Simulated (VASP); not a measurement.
# Sc3Hg (Pm-3m) in VASP: further runs

Runs on Sc3Hg. Level: PBEsol. Tasks: single point.

All numbers are computed with VASP 6.6.1; they aren't measurements. Logs are shortened: lines on timing, memory, paths and dates and some standing lists are left out, and cuts for length are marked.

## 1. The crystal as given

It takes space group Pm-3m (No. 221, cubic). The conventional cell has a = 4.465 Å, b = 4.465 Å, c = 4.465 Å, α = 90.00°, β = 90.00°, γ = 90.00°. Sc (site symmetry 4/mmm) is surrounded by 8 Sc at 3.16 Å and 4 Hg at 3.16 Å. Hg (site symmetry m-3m) has 12 Sc at 3.16 Å as nearest neighbours.

The cell comes from a database or a generator and needn't be the stable form of this composition.

## 2. Single point, PBEsol

File INCAR:

```
SYSTEM = Sc3Hg
  PREC = Accurate
  ENCUT = 520
  EDIFF = 1E-6
  ISMEAR = -1
  SIGMA = 0.1
  LREAL = .FALSE.
  LASPH = .TRUE.
  NELM = 100
  ALGO = Normal
  ISIF = 2
  LWAVE = .FALSE.
  LCHARG = .FALSE.
  GGA = PS
  NBANDS = 30
```

File KPOINTS:

```
regular mesh
0
G
  2 2 2
  0 0 0
```

File POSCAR:

```
Sc3Hg
1.0
    4.4646510000      0.0000000000      0.0000000000
    0.0000000000      4.4646510000      0.0000000000
    0.0000000000      0.0000000000      4.4646510000
Sc Hg
3 1
Direct
    0.0000000000      0.5000000000      0.5000000000
    0.5000000000      0.0000000000      0.5000000000
    0.5000000000      0.5000000000      0.0000000000
    0.0000000000      0.0000000000      0.0000000000
```

Potentials or basis: VASP PAW PBE potentials, release 64 (Sc_sv, Hg).

Launch:

```bash
$ cat potpaw_PBE.64/Sc_sv/POTCAR potpaw_PBE.64/Hg/POTCAR > POTCAR
$ mpirun -np 1 vasp_std > vasp.out
```

OUTCAR:

```text
SYSTEM = Sc3Hg
   PREC = Accurate
   ENCUT = 520
   EDIFF = 1E-6
   ISMEAR = -1
   LREAL = .FALSE.
   LASPH = .TRUE.
   NELM = 100
   ISIF = 2
   GGA = PS

 ion  position               nearest neighbor table
   1  0.000  0.500  0.500-   2 3.16   3 3.16   4 3.16   3 3.16   4 3.16   2 3.16   4 3.16   4 3.16
                             2 3.16   3 3.16   3 3.16   2 3.16
   2  0.500  0.000  0.500-   1 3.16   3 3.16   4 3.16   3 3.16   4 3.16   1 3.16   3 3.16   3 3.16
                             1 3.16   4 3.16   4 3.16   1 3.16
   3  0.500  0.500  0.000-   1 3.16   2 3.16   4 3.16   1 3.16   2 3.16   2 3.16   4 3.16   2 3.16
                             1 3.16   4 3.16   1 3.16   4 3.16
   4  0.000  0.000  0.000-   1 3.16   2 3.16   3 3.16   1 3.16   2 3.16   1 3.16   3 3.16   1 3.16
                             2 3.16   3 3.16   2 3.16   3 3.16

  LATTYP: Found a simple cubic cell.
 ALAT       =     4.4646510000

  Lattice vectors:

 A1 = (   4.4646510000,   0.0000000000,   0.0000000000)
 A2 = (   0.0000000000,   4.4646510000,   0.0000000000)
 A3 = (   0.0000000000,   0.0000000000,   4.4646510000)

Analysis of symmetry for initial positions (statically):
=====================================================================
 Subroutine PRICEL returns:
 Original cell was already a primitive cell.

 Routine SETGRP: Setting up the symmetry group for a
 simple cubic supercell.

 Subroutine GETGRP returns: Found 48 space group operations
 (whereof 48 operations were pure point group operations)
 out of a pool of 48 trial point group operations.

The static configuration has the point symmetry O_h .

Analysis of symmetry for dynamics (positions and initial velocities):
=====================================================================
 Subroutine PRICEL returns:
 Original cell was already a primitive cell.

 Routine SETGRP: Setting up the symmetry group for a
 simple cubic supercell.

 Subroutine GETGRP returns: Found 48 space group operations
 (whereof 48 operations were pure point group operations)
 out of a pool of 48 trial point group operations.

The dynamic configuration has the point symmetry O_h .

 Subroutine INISYM returns: Found 48 space group operations
 (whereof 48 operations are pure point group operations),
 and found     1 'primitive' translations

[... 75 lines left out ...]
   ENCUT  =  520.0 eV  38.22 Ry    6.18 a.u.   8.30  8.30  8.30*2*pi/ulx,y,z
   NELM   =    100;   NELMIN=  2; NELMDL= -5     # of ELM steps
   EDIFF  = 0.1E-05   stopping-criterion for ELM
   LREAL  =      F    real-space projection
   EDIFFG = 0.1E-04   stopping-criterion for IOM
   NSW    =      0    number of steps for IOM
   IBRION =     -1    ionic relax: 0-MD 1-quasi-New 2-CG
   NFREE  =      0    steps in history (QN), initial steepest desc. (CG)
   ISIF   =      2    stress and relaxation
   ISYM   =      2    0-nonsym 1-usesym 2-fastsym
   POTIM  = 0.5000    time-step for ionic-motion
   TEBEG  =    0.0;   TEEND  =   0.0 temperature during run
   PSTRESS=    0.0 pullay stress
   NELECT =      45.0000    total number of electrons
   NUPDOWN=      -1.0000    fix difference up-down
   EMIN   =  10.00;   EMAX   =-10.00  energy-range for DOS
   EFERMI =   0.00;   METHOD = LEGACY
   ISMEAR =    -1;   SIGMA  =   0.10  broadening in eV -4-tet -1-fermi 0-gaus
   EFERMI_NEDOS =   21; number of points for ismear=-14 and -15
   IALGO  =     38    algorithm
   IMIX   =      4    mixing-type and parameters
     AMIX     =   0.40;   BMIX     =  1.00
     AMIX_MAG =   1.60;   BMIX_MAG =  1.00
  volume/ion in A,a.u.               =      22.25       150.14
  Fermi-wavevector in a.u.,A,eV,Ry     =   1.304242  2.464660 23.144149  1.701047
  Thomas-Fermi vector in A             =   2.435191
   LORBIT       =      0    0 simple, 1 ext, 2 COOP (PROOUT), +10 PAW based schemes
   GGA     = PS    functional components
   LHFCALC =     F    Hartree Fock is set to
   AEXX    =    0.0000 exact exchange contribution
   IVDW    =     0    specifies the selected vdW correction
   LEPSILON=     F    determine dielectric tensor
   LRPA    =     F    only Hartree local field effects (RPA)
 non-spin polarized calculation
  energy-cutoff  :      520.00
  volume of cell :       88.99
 maximum number of plane-waves:      2440
 NGX is ok and might be reduce to    36
   NGX = 17   NGY = 17   NGZ = 17

 number of electron      44.9999994 magnetization

 Free energy of the ion-electron system (eV)
  ---------------------------------------------------
  ext. energy  EPLUGINS =         0.00000000
  ---------------------------------------------------
  free energy    TOTEN  =       -21.62834409 eV

  energy without entropy =      -21.42590620  energy(sigma->0) =      -21.52712514

 E-fermi :   4.1148     XC(G=0): -10.6498

 val. band max:        4.0804196076   @ k =   0.0000   0.0000   0.0000
 cond. band min:       4.1546094571   @ k =   0.5000   0.0000   0.0000
 fundamental gap:      0.0741898495
 Fermi energy:         4.1147560262

 k-point     1 :       0.0000    0.0000    0.0000
  band No.  band energies     occupation
      1     -45.1928      2.00000
      2     -45.1008      2.00000
      3     -45.1008      2.00000
      4     -24.0773      2.00000
      5     -24.0773      2.00000
      6     -24.0773      2.00000
[... 121 lines left out ...]
     29       6.5979      0.00000
     30       6.5979      0.00000

------------------------ aborting loop because EDIFF is reached ----------------------------------------

  FORCE on cell =-STRESS in cart. coord.  units (eV):
  Direction    XX          YY          ZZ          XY          YZ          ZX
  --------------------------------------------------------------------------------------
  -------------------------------------------------------------------------------------
  Total       -1.6512620     -1.6512620     -1.6512620     -0.0000000     -0.0000000      0.0000000
  in kB      -29.7278864    -29.7278864    -29.7278864     -0.0000000     -0.0000000      0.0000000
  external PRESSURE =     -29.7278864 kB  Pullay stress =       0.0000000 kB

 VOLUME and BASIS-vectors are now :
 -----------------------------------------------------------------------------
  energy-cutoff  :      520.00
  volume of cell :       88.99
      direct lattice vectors                 reciprocal lattice vectors
     4.464651000  0.000000000  0.000000000     0.223981673  0.000000000  0.000000000
     0.000000000  4.464651000  0.000000000     0.000000000  0.223981673  0.000000000
     0.000000000  0.000000000  4.464651000     0.000000000  0.000000000  0.223981673

 POSITION                                       TOTAL-FORCE (eV/Angst)
 -----------------------------------------------------------------------------------
      0.00000      2.23233      2.23233         0.000000      0.000000      0.000000
      2.23233      0.00000      2.23233         0.000000      0.000000      0.000000
      2.23233      2.23233      0.00000         0.000000      0.000000      0.000000
      0.00000      0.00000      0.00000         0.000000      0.000000      0.000000
 -----------------------------------------------------------------------------------
    total drift:                                0.000000      0.000000      0.000000

  FREE ENERGIE OF THE ION-ELECTRON SYSTEM (eV)
  ---------------------------------------------------
  free  energy   TOTEN  =       -21.6283440922 eV

  energy  without entropy=      -21.4259061952  energy(sigma->0) =      -21.52712514
```

stdout:

```text
POSCAR found type information on POSCAR ScHg
 POSCAR found :  2 types and       4 ions
 scaLAPACK will be used
 -----------------------------------------------------------------------------
|                                                                             |
|                                                                             |
|     You enforced a specific xc type in the INCAR file but a different       |
|     I HOPE YOU KNOW WHAT YOU ARE DOING!                                     |
|                                                                             |
 -----------------------------------------------------------------------------

 LDA part: xc-table for (Slater+PW92), standard interpolation
 POSCAR, INCAR and KPOINTS ok, starting setup
 FFT: planning ... GRIDC
 FFT: planning ... GRID_SOFT
 FFT: planning ... GRID
 WAVECAR not read
 entering main loop
```

Run time: 17 s. Hardware: 1 thread of AMD EPYC 7R13 (Zen 3), shared host; peak memory 0.17 GiB.

What came out:

* Free energy: -21.6283 eV
* Pressure: -3.0 GPa
* Band gap on the k mesh: none (metal or under the smearing width)

Caveat: the k mesh is coarse (spacing up to 0.70 Å⁻¹), so the values aren't converged; the PAW data sets were made with another functional, which shifts forces and pressure a little. Spin-orbit coupling is left out, which matters for the levels of Hg.

## 3. Single point, PBEsol

File INCAR:

```
ALGO = Fast ; EDIFF = 1E-7
ENCUT = 520 ; GGA = PS
ISIF = 2 ; ISMEAR = -1
LASPH = True ; LCHARG = True
LELF = True ; LREAL = False
LVHAR = True ; LWAVE = False
NBANDS = 30 ; NELM = 60
PREC = Accurate ; SIGMA = 0.1
```

File KPOINTS:

```
k-points
0
Gamma
  5 5 5
```

POSCAR is that of step 2.

Potentials or basis: VASP PAW PBE potentials, release 64 (Sc_sv, Hg).

Launch:

```bash
$ cat potpaw_PBE.64/Sc_sv/POTCAR potpaw_PBE.64/Hg/POTCAR > POTCAR
$ mpirun -np 1 vasp_std > vasp.out
```

Run time: 56 s. Hardware: 1 thread of AMD EPYC 7R13 (Zen 3), shared host; peak memory 0.17 GiB.

Results (log left out):

```yaml
Free_energy: -21.5960 eV
Pressure: -2.4 GPa
Band_gap_on_the_k_mesh: none (metal or under the smearing width)
```

Levels at points of the mesh, in eV from the Fermi level:
| k point | band 20 | band 21 | band 22 | band 23 | band 24 | band 25 |
| --- | --- | --- | --- | --- | --- | --- |
| (0.00, 0.00, 0.00) | -0.10 | -0.10 | -0.10 | -0.07 | -0.07 | 1.28 |

Caveat: the PAW data sets were made with another functional, which shifts forces and pressure a little.

## 4. Single point, PBEsol

File INCAR:

```
SYSTEM = Sc3Hg
  PREC = Accurate
  ENCUT = 520
  EDIFF = 1E-7
  ISMEAR = -1
  SIGMA = 0.1
  LREAL = .FALSE.
  LASPH = .TRUE.
  NELM = 60
  ALGO = Fast
  ISIF = 2
  LWAVE = .FALSE.
  LCHARG = .TRUE.
  GGA = PS
  LELF = .TRUE.
  LVHAR = .TRUE.
  NBANDS = 30
```

File KPOINTS:

```
regular mesh
0
G
  3 3 3
  0 0 0
```

POSCAR is that of step 3.

Launch:

```bash
$ cat potpaw_PBE.64/Sc_sv/POTCAR potpaw_PBE.64/Hg/POTCAR > POTCAR
$ mpirun -np 1 vasp_std > vasp.out
```

Wall time 28 s (1 thread of AMD EPYC 7R13 (Zen 3), shared host); peak memory 0.16 GiB.

It converged, with:

```
Free energy            : -21.5634 eV
Pressure               : -2.6 GPa
Band gap on the k mesh : none (metal or under the smearing width)
```

Levels at points of the mesh, in eV from the Fermi level:
| k point | band 19 | band 20 | band 21 | band 22 | band 23 | band 24 | band 25 | band 26 |
| --- | --- | --- | --- | --- | --- | --- | --- | --- |
| (0.00, 0.00, 0.00) | -2.51 | -0.10 | -0.10 | -0.09 | -0.09 | -0.09 | 1.23 | 1.23 |

Caveat: the k mesh is coarse (spacing up to 0.47 Å⁻¹), so the values aren't converged; the PAW data sets were made with another functional, which shifts forces and pressure a little. The run has no spin-orbit coupling, so splittings on Hg are missing.

## 5. The runs side by side

| k mesh | mesh quality | gap on the mesh (eV) | pressure (GPa) |
| --- | --- | --- | --- |
| 2 × 2 × 2 | coarse | none | -3.0 |
| 5 × 5 × 5 | not flagged | none | -2.4 |
| 3 × 3 × 3 | coarse | none | -2.6 |

Alike in all rows: task single point; level PBEsol; potentials or basis VASP PAW PBE potentials, release 64 (Sc_sv, Hg); no spin polarisation; cell as given; cutoff (eV) 520; smearing fermi-dirac 0.1 eV.

Caveats: some runs use coarse meshes; the PAW data sets were made with another functional, which shifts forces and pressure a little.

Absolute energies hang on the potentials; compare differences alone.
